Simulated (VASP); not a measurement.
# CdPbS2 (R-3m) in VASP: notebook

The runs below take CdPbS2 through single point, with BLYP, PBEsol, LDA.

Program: VASP 6.6.1. These are calculated values, not measurements. Logs are shortened: lines on timing, memory, paths and dates and some standing lists are left out, and cuts for length are marked.

### Step 1. The cell of the first run

Symmetry: R-3m, No. 166, trigonal system. Conventional cell: a = 4.079 Å, b = 4.079 Å, c = 19.868 Å, α = 90.00°, β = 90.00°, γ = 120.00°. Cd (site symmetry -3m) has 6 S at 2.78 Å within 3.7 Å. Pb (site symmetry -3m) has 6 S at 2.98 Å within 3.9 Å. Within 3.8 Å of S (site symmetry 3m) lie 3 Cd at 2.78 Å and 3 Pb at 2.98 Å and 3 S at 3.79 Å.

### Step 2. Single point, BLYP

INCAR reads:

```
PREC     = Accurate       # precision mode
ENCUT    = 520            # plane-wave cutoff, eV
EDIFF    = 1E-6           # SCF threshold, eV
ISMEAR   = 0              # smearing method
SIGMA    = 0.01           # smearing width, eV
LREAL    = False          # projectors in reciprocal space
LASPH    = True           # aspherical terms in the spheres
NELM     = 60             # most SCF steps
ALGO     = Normal         # electronic algorithm
ISIF     = 2              # what is computed and relaxed
LWAVE    = False          # write WAVECAR
LCHARG   = False          # write CHGCAR
GGA      = B5             # functional
ALDAX    = 1.0          
AGGAX    = 1.0          
AGGAC    = 1.0          
ALDAC    = 0.0          
NBANDS   = 27             # bands
```

KPOINTS reads:

```
Automatic mesh
0
Gamma
  6 6 6
```

POSCAR reads:

```
CdPbS2
1.0
    2.0392870000      1.1773830000      6.6225890000
   -2.0392870000      1.1773830000      6.6225890000
    0.0000000000     -2.3547660000      6.6225890000
Cd Pb S
1 1 2
Direct
    0.0000000000      0.0000000000      0.0000000000
    0.5000000000      0.5000000000      0.5000000000
    0.7412780000      0.7412780000      0.7412780000
    0.2587220000      0.2587220000      0.2587220000
```

Potentials or basis: VASP PAW PBE potentials, release 64 (Cd, Pb_d, S).

Command:

```
$ cat potpaw_PBE.64/Cd/POTCAR potpaw_PBE.64/Pb_d/POTCAR potpaw_PBE.64/S/POTCAR > POTCAR
$ mpirun -np 1 vasp_std > vasp.out
```

OUTCAR:

```text
PREC = Accurate
   ENCUT = 520
   EDIFF = 1E-6
   ISMEAR = 0
   LREAL = False
   LASPH = True
   NELM = 60
   ISIF = 2
   GGA = B5

 ion  position               nearest neighbor table
   1  0.000  0.000  0.000-   3 2.78   3 2.78   4 2.78   4 2.78   3 2.78   4 2.78
   2  0.500  0.500  0.500-   4 2.98   4 2.98   3 2.98   3 2.98   4 2.98   3 2.98
   3  0.741  0.741  0.741-   1 2.78   1 2.78   1 2.78   2 2.98   2 2.98   2 2.98
   4  0.259  0.259  0.259-   1 2.78   1 2.78   1 2.78   2 2.98   2 2.98   2 2.98

  LATTYP: Found a trigonal (rhomboedric) cell.
 ALAT       =     7.0287699678
 COS(alpha) =     0.8316441974

  Lattice vectors:

 A1 = (   2.0392870000,   1.1773830000,   6.6225890000)
 A2 = (  -2.0392870000,   1.1773830000,   6.6225890000)
 A3 = (   0.0000000000,  -2.3547660000,   6.6225890000)

Analysis of symmetry for initial positions (statically):
=====================================================================
 Subroutine PRICEL returns:
 Original cell was already a primitive cell.

 Routine SETGRP: Setting up the symmetry group for a
 trigonal (rhombohedral) supercell.

 Subroutine GETGRP returns: Found 12 space group operations
 (whereof 12 operations were pure point group operations)
 out of a pool of 12 trial point group operations.

The static configuration has the point symmetry D_3d.

Analysis of symmetry for dynamics (positions and initial velocities):
=====================================================================
 Subroutine PRICEL returns:
 Original cell was already a primitive cell.

 Routine SETGRP: Setting up the symmetry group for a
 trigonal (rhombohedral) supercell.

 Subroutine GETGRP returns: Found 12 space group operations
 (whereof 12 operations were pure point group operations)
 out of a pool of 12 trial point group operations.

The dynamic configuration has the point symmetry D_3d.

 Subroutine INISYM returns: Found 12 space group operations
 (whereof 12 operations are pure point group operations),
 and found     1 'primitive' translations

----------------------------------------------------------------------------------------

                                     Primitive cell

  volume of cell :      95.4059

  direct lattice vectors                    reciprocal lattice vectors
     2.039287000  1.177383000  6.622589000     0.245183733  0.141556882  0.050332783
    -2.039287000  1.177383000  6.622589000    -0.245183733  0.141556882  0.050332783
     0.000000000 -2.354766000  6.622589000     0.000000000 -0.283113764  0.050332783

  length of vectors
     7.028769968  7.028769968  7.028770019     0.287553131  0.287553131  0.287553113

  position of ions in fractional coordinates (direct lattice)
     0.000000000  0.000000000  0.000000000
     0.500000000  0.500000000  0.500000000
     0.741278000  0.741278000  0.741278000
     0.258722000  0.258722000  0.258722000

  ion indices of the primitive-cell ions
   primitive index   ion index
                 1           1
                 2           2
                 3           3
                 4           4

----------------------------------------------------------------------------------------

 KPOINTS: Automatic mesh

Automatic generation of k-mesh.
 Grid dimensions read from file:
 generate k-points for:    6    6    6

 Generating k-lattice:

  Cartesian coordinates                     Fractional coordinates (reciprocal lattice)
     0.040863956  0.023592814  0.008388797     0.166666667  0.000000000  0.000000000
    -0.040863956  0.023592814  0.008388797     0.000000000  0.166666667  0.000000000
     0.000000000 -0.047185627  0.008388797     0.000000000  0.000000000  0.166666667

  Length of vectors
     0.047925522  0.047925522  0.047925519

  Shift w.r.t. Gamma in fractional coordinates (k-lattice)
     0.000000000  0.000000000  0.000000000

 Subroutine IBZKPT returns following result:
 ===========================================

 Found     32 irreducible k-points:

 Following reciprocal coordinates:
            Coordinates               Weight
  0.000000  0.000000  0.000000      1.000000
  0.166667 -0.000000  0.000000      6.000000
  0.333333 -0.000000 -0.000000      6.000000
  0.500000 -0.000000  0.000000      3.000000
  0.166667  0.166667  0.000000      6.000000
  0.333333  0.166667 -0.000000     12.000000
[... 16 lines left out ...]
  0.500000  0.500000  0.166667      6.000000
 -0.333333  0.500000  0.166667     12.000000
 [... further k-points ...]
   k-points           NKPTS =     32   k-points in BZ     NKDIM =     32   number of bands    NBANDS=     27
   number of dos      NEDOS =    301   number of ions     NIONS =      4
   total plane-waves  NPLWV = 157464
   dimension x,y,z NGX =    54 NGY =   54 NGZ =   54
   dimension x,y,z NGXF=   108 NGYF=  108 NGZF=  108
   ions per type =               1   1   2
   NGX,Y,Z   is equivalent  to a cutoff of  12.77, 12.77, 12.77 a.u.
   NGXF,Y,Z  is equivalent  to a cutoff of  25.54, 25.54, 25.54 a.u.
 SYSTEM =  unknown system
   PREC   = accura    normal or accurate (medium, high low for compatibility)
   ISTART =      0    job   : 0-new  1-cont  2-samecut
   ICHARG =      2    charge: 1-file 2-atom 10-const
   ISPIN  =      1    spin polarized calculation?
   LNONCOLLINEAR =      F non collinear calculations
   LSORBIT =      F    spin-orbit coupling
   LASPH  =      T    aspherical Exc in radial PAW
   ENCUT  =  520.0 eV  38.22 Ry    6.18 a.u.  13.07 13.07 13.07*2*pi/ulx,y,z
   NELM   =     60;   NELMIN=  2; NELMDL= -5     # of ELM steps
   EDIFF  = 0.1E-05   stopping-criterion for ELM
   LREAL  =      F    real-space projection
   EDIFFG = 0.1E-04   stopping-criterion for IOM
   NSW    =      0    number of steps for IOM
   IBRION =     -1    ionic relax: 0-MD 1-quasi-New 2-CG
   NFREE  =      0    steps in history (QN), initial steepest desc. (CG)
   ISIF   =      2    stress and relaxation
   ISYM   =      2    0-nonsym 1-usesym 2-fastsym
   POTIM  = 0.5000    time-step for ionic-motion
   TEBEG  =    0.0;   TEEND  =   0.0 temperature during run
   PSTRESS=    0.0 pullay stress
   NELECT =      38.0000    total number of electrons
   NUPDOWN=      -1.0000    fix difference up-down
   EMIN   =  10.00;   EMAX   =-10.00  energy-range for DOS
   EFERMI =   0.00;   METHOD = LEGACY
   ISMEAR =     0;   SIGMA  =   0.01  broadening in eV -4-tet -1-fermi 0-gaus
   EFERMI_NEDOS =   21; number of points for ismear=-14 and -15
   IALGO  =     38    algorithm
   IMIX   =      4    mixing-type and parameters
     AMIX     =   0.40;   BMIX     =  1.00
     AMIX_MAG =   1.60;   BMIX_MAG =  1.00
  volume/ion in A,a.u.               =      23.85       160.96
  Fermi-wavevector in a.u.,A,eV,Ry     =   1.204512  2.276197 19.739987  1.450848
  Thomas-Fermi vector in A             =   2.340235
   LORBIT       =      0    0 simple, 1 ext, 2 COOP (PROOUT), +10 PAW based schemes
   GGA     = B5    functional components
   LHFCALC =     F    Hartree Fock is set to
   AEXX    =    0.0000 exact exchange contribution
   IVDW    =     0    specifies the selected vdW correction
   LEPSILON=     F    determine dielectric tensor
   LRPA    =     F    only Hartree local field effects (RPA)
 non-spin polarized calculation
 Gauss-broadening in eV      SIGMA  =   0.01
  energy-cutoff  :      520.00
  volume of cell :       95.41
 maximum number of plane-waves:      2598
 NGX is ok and might be reduce to    54
   NGX = 27   NGY = 27   NGZ = 27

 number of electron      38.0000000 magnetization

 Free energy of the ion-electron system (eV)
  ---------------------------------------------------
  ext. energy  EPLUGINS =         0.00000000
  ---------------------------------------------------
  free energy    TOTEN  =       -12.42903475 eV

  energy without entropy =      -12.42903475  energy(sigma->0) =      -12.42903475

 E-fermi :   4.8266     XC(G=0):  -9.3236

 val. band max:        4.7489750305   @ k =   0.5000   0.5000   0.5000
 cond. band min:       5.7025895000   @ k =   0.5000  -0.0000   0.0000
 fundamental gap:      0.9536144695
 Fermi energy:         4.8266285623

 k-point     1 :       0.0000    0.0000    0.0000
  band No.  band energies     occupation
      1     -11.9016      2.00000
      2     -11.9016      2.00000
      3     -11.8795      2.00000
      4     -11.8518      2.00000
      5     -11.8518      2.00000
      6      -8.3434      2.00000
[... 19 lines left out ...]
     26      12.7138      0.00000
     27      12.7305      0.00000

 k-point     2 :       0.1667   -0.0000    0.0000
  band No.  band energies     occupation
      1     -11.9123      2.00000
      2     -11.8861      2.00000
      3     -11.8706      2.00000
      4     -11.8652      2.00000
      5     -11.8540      2.00000
      6      -8.1390      2.00000
[... 19 lines left out ...]
     26      11.8469      0.00000
     27      12.4600      0.00000

 k-point     3 :       0.3333   -0.0000   -0.0000
  band No.  band energies     occupation
      1     -11.9436      2.00000
      2     -11.8876      2.00000
      3     -11.8647      2.00000
      4     -11.8481      2.00000
      5     -11.8465      2.00000
      6      -7.6398      2.00000
[... 19 lines left out ...]
     26      11.9014      0.00000
     27      12.3128      0.00000

 k-point     4 :       0.5000   -0.0000    0.0000
  band No.  band energies     occupation
      1     -11.9618      2.00000
      2     -11.8950      2.00000
      3     -11.8652      2.00000
      4     -11.8354      2.00000
      5     -11.8337      2.00000
      6      -7.2940      2.00000
[... 19 lines left out ...]
     26      12.0257      0.00000
     27      12.3093      0.00000

 k-point     5 :       0.1667    0.1667    0.0000
  band No.  band energies     occupation
      1     -11.9123      2.00000
      2     -11.8861      2.00000
      3     -11.8703      2.00000
      4     -11.8654      2.00000
      5     -11.8540      2.00000
      6      -8.1203      2.00000
[... 19 lines left out ...]
     26      11.5295      0.00000
     27      13.1183      0.00000

 k-point     6 :       0.3333    0.1667   -0.0000
  band No.  band energies     occupation
      1     -11.9259      2.00000
      2     -11.8789      2.00000
      3     -11.8779      2.00000
      4     -11.8614      2.00000
      5     -11.8462      2.00000
      6      -7.7516      2.00000
[... 444 lines left out ...]
      1     -11.9432      2.00000
      2     -11.8846      2.00000
      3     -11.8791      2.00000
      4     -11.8506      2.00000
      5     -11.8349      2.00000
      6      -7.2657      2.00000
[... 19 lines left out ...]
     26      12.0448      0.00000
     27      13.2098      0.00000

 k-point    22 :      -0.1667    0.3333    0.1667
  band No.  band energies     occupation
      1     -11.9430      2.00000
      2     -11.8844      2.00000
      3     -11.8791      2.00000
      4     -11.8505      2.00000
      5     -11.8351      2.00000
      6      -7.3047      2.00000
[... 19 lines left out ...]
     26      12.2073      0.00000
     27      13.8445      0.00000

 k-point    23 :       0.5000    0.5000    0.1667
  band No.  band energies     occupation
      1     -11.9441      2.00000
      2     -11.8878      2.00000
      3     -11.8647      2.00000
      4     -11.8481      2.00000
      5     -11.8462      2.00000
      6      -7.4684      2.00000
[... 19 lines left out ...]
     26      12.5520      0.00000
     27      12.5970      0.00000

 k-point    24 :      -0.3333    0.5000    0.1667
  band No.  band energies     occupation
      1     -11.9433      2.00000
      2     -11.8846      2.00000
      3     -11.8791      2.00000
      4     -11.8506      2.00000
      5     -11.8349      2.00000
      6      -7.2382      2.00000
[... 19 lines left out ...]
     26      12.0221      0.00000
     27      13.0459      0.00000

 [... further k-points ...]
[... 5 lines left out ...]
  --------------------------------------------------------------------------------------
  -------------------------------------------------------------------------------------
  Total        2.2559931      2.2559935      2.3952431      0.0000000     -0.0000000      0.0000000
  in kB       37.8855143     37.8855209     40.2239773      0.0000000     -0.0000000      0.0000000
  external PRESSURE =      38.6650042 kB  Pullay stress =       0.0000000 kB

 VOLUME and BASIS-vectors are now :
 -----------------------------------------------------------------------------
  energy-cutoff  :      520.00
  volume of cell :       95.41
      direct lattice vectors                 reciprocal lattice vectors
     2.039287000  1.177383000  6.622589000     0.245183733  0.141556882  0.050332783
    -2.039287000  1.177383000  6.622589000    -0.245183733  0.141556882  0.050332783
     0.000000000 -2.354766000  6.622589000     0.000000000 -0.283113764  0.050332783

 POSITION                                       TOTAL-FORCE (eV/Angst)
 -----------------------------------------------------------------------------------
      0.00000      0.00000      0.00000        -0.000000      0.000000      0.000000
      0.00000      0.00000      9.93388         0.000000      0.000000      0.000000
      0.00000      0.00000     14.72754        -0.000000      0.000000      0.062732
      0.00000      0.00000      5.14023        -0.000000     -0.000000     -0.062732
 -----------------------------------------------------------------------------------
    total drift:                                0.000000     -0.000000      0.000000

  FREE ENERGIE OF THE ION-ELECTRON SYSTEM (eV)
  ---------------------------------------------------
  free  energy   TOTEN  =       -12.4290347485 eV

  energy  without entropy=      -12.4290347485  energy(sigma->0) =      -12.42903475
```

It took 3.6 min on 1 thread of Intel Xeon Platinum 8488C (Sapphire Rapids), shared host; peak memory 0.44 GiB.

What came out:

| Property | Result |
| --- | --- |
| Free energy | -12.4290 eV |
| Pressure | 3.9 GPa |
| Largest force | 0.063 eV/Å |
| Band gap on the k mesh | 0.95 eV (least direct gap 1.17 eV) |

Forces on the atoms (eV/Å):
```
Cd   0.000  0.000  0.000
Pb   0.000  0.000  0.000
S    0.000  0.000  0.063
S    0.000  0.000 -0.063
```

Levels at points of the mesh, in eV from the valence-band top:
| k point | band 17 | band 18 | band 19 | band 20 | band 21 | band 22 |
| --- | --- | --- | --- | --- | --- | --- |
| (0.00, 0.00, 0.00) | -1.47 | -0.96 | -0.96 | 1.94 | 3.31 | 3.31 |
| (0.50, 0.00, 0.00) | -2.13 | -1.87 | -1.20 | 0.95 | 3.36 | 4.17 |
| (0.50, 0.50, 0.00) | -2.74 | -0.96 | -0.92 | 1.58 | 3.17 | 3.35 |
| (0.50, 0.50, 0.50) | -1.20 | -1.20 | 0.00 | 1.17 | 3.92 | 3.92 |

Caveat: the cell stands under pressure; the PAW data sets were made with another functional, which shifts forces and pressure a little; spin-orbit coupling is left out, which moves the levels of the heavy elements. A k mesh can miss the band edges.

[end of part 1 of 2]
